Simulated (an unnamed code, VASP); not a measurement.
# Cross-check of KCaCl3 between VASP and the unnamed code, part 2 of 2

Wanted: the spread between two codes on one cell, functional and k mesh. The cell is taken from a series of runs on this material, whose earlier steps may have relaxed, scaled, displaced or heated it; both programs get it as it stands.

VASP 6.6.1 and the unnamed code.

So far: Starting point; VASP: dielectric response, PBEsol.

## 3. The unnamed code: dielectric response, PBEsol

Level of this step: the unnamed code beside VASP: Kohn-Sham DFT, plane waves, PBEsol (unnamed code).

The unnamed code runs on its default PAW (the set named soft_2) files.

The same cell, functional and mesh now go to the unnamed code, which takes its cutoff from its data sets.

File input.yaml:

```yaml
crystal:
  lattice:
    - [5.393523, 0.0, 0.0]
    - [0.0, 5.393523, 0.0]
    - [0.0, 0.0, 5.393523]
  atoms:
    - { symbol: K, position: [0.0, 0.0, 0.0] }
    - { symbol: Ca, position: [0.5, 0.5, 0.5] }
    - { symbol: Cl, position: [0.0, 0.5, 0.5] }
    - { symbol: Cl, position: [0.5, 0.0, 0.5] }
    - { symbol: Cl, position: [0.5, 0.5, 0.0] }
kpoints:
  mp_grid: { grid: [4, 4, 4] }
hamiltonian:
  xc: pbesol
scf:
  occupations: { method: fixed }
dielectric: {}
```

Command:

```
> dft run input.yaml --threads 4 --pin off --max-ram 5529MiB --backend cpu --events-out ev --progress --plain --runs-dir out
```

Numbers of over 12 decimals in the logs are rounded to 6 here.

The program printed:

```text
Engine: dft, aarch64-unknown-linux-gnu
Pseudopotentials: kind: paw
Pseudopotential: K, paw, valence charge 9, recommended cutoff 420 eV (normal), K.paw
Pseudopotential: Ca, paw, valence charge 10, recommended cutoff 420 eV (normal), Ca.paw
Pseudopotential: Cl, paw, valence charge 7, recommended cutoff 420 eV (normal), Cl.paw
Functional definition: PBEsol
  exchange = pbesol_x
  correlation = pbesol_c
Crystal: 5 atoms, lattice volume = 156.898 Å³
Basis set: ecut = 420 eV, 3071 PW (Γ), exchange–correlation on 80×80×80 points (8 copies of the dense FFT grid, shifted against one another)
Bands: 25, of which v1, the nominal top of the filled ones, is band 20 counted from 1 (19 counted from 0)
Symmetry: 48 space group operations
k-points: 18 of 64 (irreducible under 8 space group operations, time reversal used)
Non-local potential: K, projectors of the file, l = 0: 3, l = 1: 2, l = 2: 2
Non-local potential: Ca, projectors of the file, l = 0: 3, l = 1: 2, l = 2: 2
Non-local potential: Cl, projectors of the file, l = 0: 2, l = 1: 2, l = 2: 2
PAW form: soft (Blöchl's): semilocal exchange-correlation on the pseudo side does not see the compensation charge
PAW frozen core: K, regenerated for the run's functional, and the local potential with it (the file was generated under x = pbe(κ = 0.804, μ = 0.219515), c = pbe(β = 0.066725))
PAW frozen core: Ca, regenerated for the run's functional, and the local potential with it (the file was generated under x = pbe(κ = 0.804, μ = 0.219515), c = pbe(β = 0.066725))
PAW frozen core: Cl, regenerated for the run's functional, and the local potential with it (the file was generated under x = pbe(κ = 0.804, μ = 0.219515), c = pbe(β = 0.066725))
PAW one-centre angular grid: K, 110 points (default); XC on 64 Gauss nodes
PAW one-centre angular grid: Ca, 110 points (default); XC on 64 Gauss nodes
PAW one-centre angular grid: Cl, 110 points (default); XC on 64 Gauss nodes
Initial density: superposition of atomic densities (neutral atoms: chi_scale 0, normalization atom), corrected by the library's trained network
Initial wavefunctions: pseudopotential atomic-orbital guess
Functional: x = pbesol(κ = 0.804, μ = 0.123457), c = pbesol(β = 0.046)
SCF iter   1: F=—  HF=-6503.167413 eV  |F-HF|=—  |Δ(HF+E_count)|=         —  Δρ=3.13e-3  dr2=2.11e-2  ethr=1.77e-3  ⟨swp⟩=6.1  Hψ=1910  notcnv=0  defer=37
preconditioner: auto → Resta (q_TF=auto, 2.173 Å⁻¹)  ε∞=2.8  [insulator: Δε(μ)=4.579 eV  Ē_g=12.073 eV  n_scr=26 (ndim 8)  ℏωp=16.2 eV  f_vac=0.086  ε∞_Penn≈2.8]
SCF iter   2: F=—  HF=-6503.162242 eV  |F-HF|=—  |Δ(HF+E_count)|=   5.17e-3  Δρ=1.20e-3  dr2=2.48e-3  ethr=5.28e-5  ⟨swp⟩=2.6  Hψ=809  notcnv=0  defer=52
SCF iter   3: F=—  HF=-6503.161861 eV  |F-HF|=—  |Δ(HF+E_count)|=   3.81e-4  Δρ=3.41e-4  dr2=1.30e-4  ethr=6.21e-6  ⟨swp⟩=3.3  Hψ=835  notcnv=0  defer=52
SCF iter   4: F=—  HF=-6503.161926 eV  |F-HF|=—  |Δ(HF+E_count)|=   6.50e-5  Δρ=5.04e-5  dr2=5.07e-6  ethr=3.26e-7  ⟨swp⟩=2.5  Hψ=626  notcnv=0  defer=48
SCF iter   5: F=—  HF=-6503.161926 eV  |F-HF|=—  |Δ(HF+E_count)|=   7.80e-7  Δρ=1.37e-5  dr2=2.94e-7  ethr=1.27e-8  ⟨swp⟩=3.0  Hψ=792  notcnv=0  defer=36
SCF iter   6: F=—  HF=-6503.161929 eV  |F-HF|=—  |Δ(HF+E_count)|=   3.01e-6  Δρ=1.83e-6  dr2=1.11e-8  ethr=7.34e-10  ⟨swp⟩=2.0  Hψ=711  notcnv=0  defer=34
SCF iter   7: F=—  HF=-6503.161929 eV  |F-HF|=—  |Δ(HF+E_count)|=   5.67e-9  Δρ=4.75e-7  dr2=3.62e-10  ethr=2.76e-11  ⟨swp⟩=2.1  Hψ=715  notcnv=0  defer=34
SCF iter   8: F=-6503.161929 eV  HF=-6503.161929 eV  |F-HF|=1.27e-11  |Δ(HF+E_count)|=  5.82e-11  Δρ=6.40e-8  dr2=5.45e-12  ethr=1.00e-12  ⟨swp⟩=13.2  Hψ=2306  notcnv=0
SCF 1 converged in 8 iterations: F = -6503.161929 eV  dr2 = 5.45e-12
  greatest PAW one-centre occupation: 0.996 electrons in one spin orbital (limit 2), on the Ca atom at site 1 (counted from 0), in its partial waves of l = 0
DFPT response loops at Γ: preconditioner auto → none (the input reference at scf.mixing.eps_inf says where Resta's filter doesn't serve); β = 0.50; Broyden in place of MSR1
── the response to a field inside a basis, on 4×4×4 k-points: an SCF that follows is theirs, and a resumed run solves both again ──
Bands: 21, of which v1, the nominal top of the filled ones, is band 20 counted from 1 (19 counted from 0)
k-points: 4 of 64
Initial density: handed on by an earlier stage of this run
Initial wavefunctions: pseudopotential atomic-orbital guess (no wavefunctions were taken with the density)
Eigensolver: Dense (4 Hₖ)
SCF iter   1: F=—  HF=-6503.154873 eV  |F-HF|=—  |Δ(HF+E_count)|=         —  Δρ=9.58e-5  dr2=2.42e-6  ethr=1.00e-1
preconditioner: auto → Resta (q_TF=auto, 2.173 Å⁻¹)  ε∞=3.0  [insulator: Δε(μ)=5.198 eV  Ē_g=11.554 eV  n_scr=26 (ndim 8)  ℏωp=16.2 eV  f_vac=0.078  ε∞_Penn≈3.0]
SCF iter   2: F=—  HF=-6503.154876 eV  |F-HF|=—  |Δ(HF+E_count)|=   3.51e-6  Δρ=5.00e-5  dr2=6.96e-7  ethr=6.06e-9
SCF iter   3: F=-6503.154878 eV  HF=-6503.154878 eV  |F-HF|=7.21e-10  |Δ(HF+E_count)|=   1.43e-6  Δρ=1.46e-6  dr2=2.17e-9  ethr=1.74e-9
SCF 1 converged in 3 iterations: F = -6503.154878 eV  dr2 = 2.17e-9
DFPT response loops at Γ: mixed as the last ones told, above
SCF converged after 8 iterations
Free energy (F): -6503.161929 eV
Harris-Foulkes:  -6503.161929 eV  (|F-HF|=1.27e-11)
Internal energy: -6503.161929 eV  (E = F + TS)
E sigma→0 (E₀):  -6503.161929 eV
Fermi energy:    1.070032 eV
--- Per-component energies (eV) ---
  E_band       = -368.215167
  E_kinetic    = 1013.695793
  E_local      = -2355.924897  (includes V_loc(G=0)·N_el)
  E_nonlocal   = 164.427222
  E_hartree    = 797.002208
  E_xc         = -587.504631
  E_vxc        = -698.375196  (∫ρ·V_xc dr)
  E_paw        = -3523.986068  (= ΣΔE_a)
  E_vpaw       = -86.042778  (= ΣTr[D̂ρ^β])
  E_aug_tail   = 0.000270  (compensation charges beyond the density's cutoff)
  E_ewald      = -2011.333803
  E_core_change = 0.461976  (= ΣΔE_core)
  E_smearing   = -0.000000  (= −TS)
  E_closure    = 0.000000  (closes the sum)
  Σ components = -6503.161929   (vs F -6503.161929, Δ=0.00e0)
--- Band table (eV; the first three rows and the last of 18) ---
  k-point 0: bands = [... 16 lower, 0.5531, 0.7817, 0.7817, 0.7817, 5.7157, 6.6146, 6.6146, 6.6146, ... 1 higher]
  k-point 1: bands = [... 16 lower, 0.4212, 0.4837, 0.7184, 0.7184, 6.3339, 6.6899, 7.0954, 7.0954, ... 1 higher]
  k-point 2: bands = [... 16 lower, 0.2239, 0.4171, 0.6894, 0.6894, 6.7729, 7.5416, 7.5508, 7.6999, ... 1 higher]
  k-point 17: bands = [... 16 lower, -0.3263, 1.0700, 1.0700, 1.0700, 7.3284, 8.3319, 8.3319, 8.3319, ... 1 higher]
--- Dielectric response (ions clamped): 3 representative field directions + reference, inside a basis on a mesh of 64 k-points (Σ response iterations 15) ---
  ε∞ (high-frequency dielectric tensor):
        2.576541     0.000000     0.000000
        0.000000     2.576541     0.000000
        0.000000     0.000000     2.576541
  Born effective charges Z* (e; rows j = field, columns β = displacement):
    site 0:
         1.27359   -0.00000    0.00000
        -0.00000    1.27359    0.00000
        -0.00000    0.00000    1.27359
    site 1:
         2.40409   -0.00000    0.00000
        -0.00000    2.40409    0.00000
        -0.00000    0.00000    2.40409
    site 2:
        -1.95251   -0.00000   -0.00000
        -0.00000   -0.86259    0.00000
         0.00000    0.00000   -0.86259
    site 3:
        -0.86259    0.00000    0.00000
         0.00000   -1.95251    0.00000
         0.00000    0.00000   -0.86259
    site 4:
        -0.86259    0.00000    0.00000
        -0.00000   -0.86259    0.00000
        -0.00000    0.00000   -1.95251
  Z* charge neutrality: 4.900e-3 e pre-enforcement
  solved inside a basis spanned on kpoints, on 4×4×4 k-points, its susceptibility summed on 8×8×8: ε∞ is read to err by 5.6e-3, Z* by 1.2e-2 e (field_mesh: kpoints solves on kpoints); Z* is corrected for what the basis lacks
```

Elapsed: 25 s, on 4 threads of Arm Neoverse N1, shared host; peak memory 0.68 GiB.

## 4. Differences

Known differences besides the potentials themselves: fixed occupations in the unnamed code, narrow Gaussian smearing in VASP; VASP's response is taken on the typed mesh, the unnamed code refines its own for the field response alone; the cutoff is 420 eV in the unnamed code and 400 eV in VASP; the unnamed code makes its cores anew for this functional, VASP keeps those of its PBE data sets. Total energies have different zeros and are not compared.

The two programs side by side:

```tsv
quantity	unnamed code	VASP	difference
ε∞ xx	2.58	2.58	-0.24 %
ε∞ yy	2.58	2.58	-0.24 %
ε∞ zz	2.58	2.58	-0.24 %
```

## 5. What came out

| Property | Result |
| --- | --- |
| difference in ε∞ xx (dielectric response, PBEsol) | -0.24 % |

In words: The difference in ε∞ xx is -0.24 % (dielectric response, PBEsol), within the 5 % picked in this series as the mark of a large difference. Such differences can come from data sets, numerical settings and the points named under the comparisons, not from the functional's error against experiment.

[Lines on the potential files, build, host, timing and source positions are cut from VASP's logs without a mark.]

[Logs are printed without paths, hosts, clocks, repeated set-up lines and the standing remarks that a program may print on its own settings, such as how far it seeks lower states.]

[Hosts, paths, dates, database ids (printed as entryN), source tags and the programs' standing remarks are cut or masked in the printed files.]

[VASP runs that did not converge can be left out without a line of their own.]
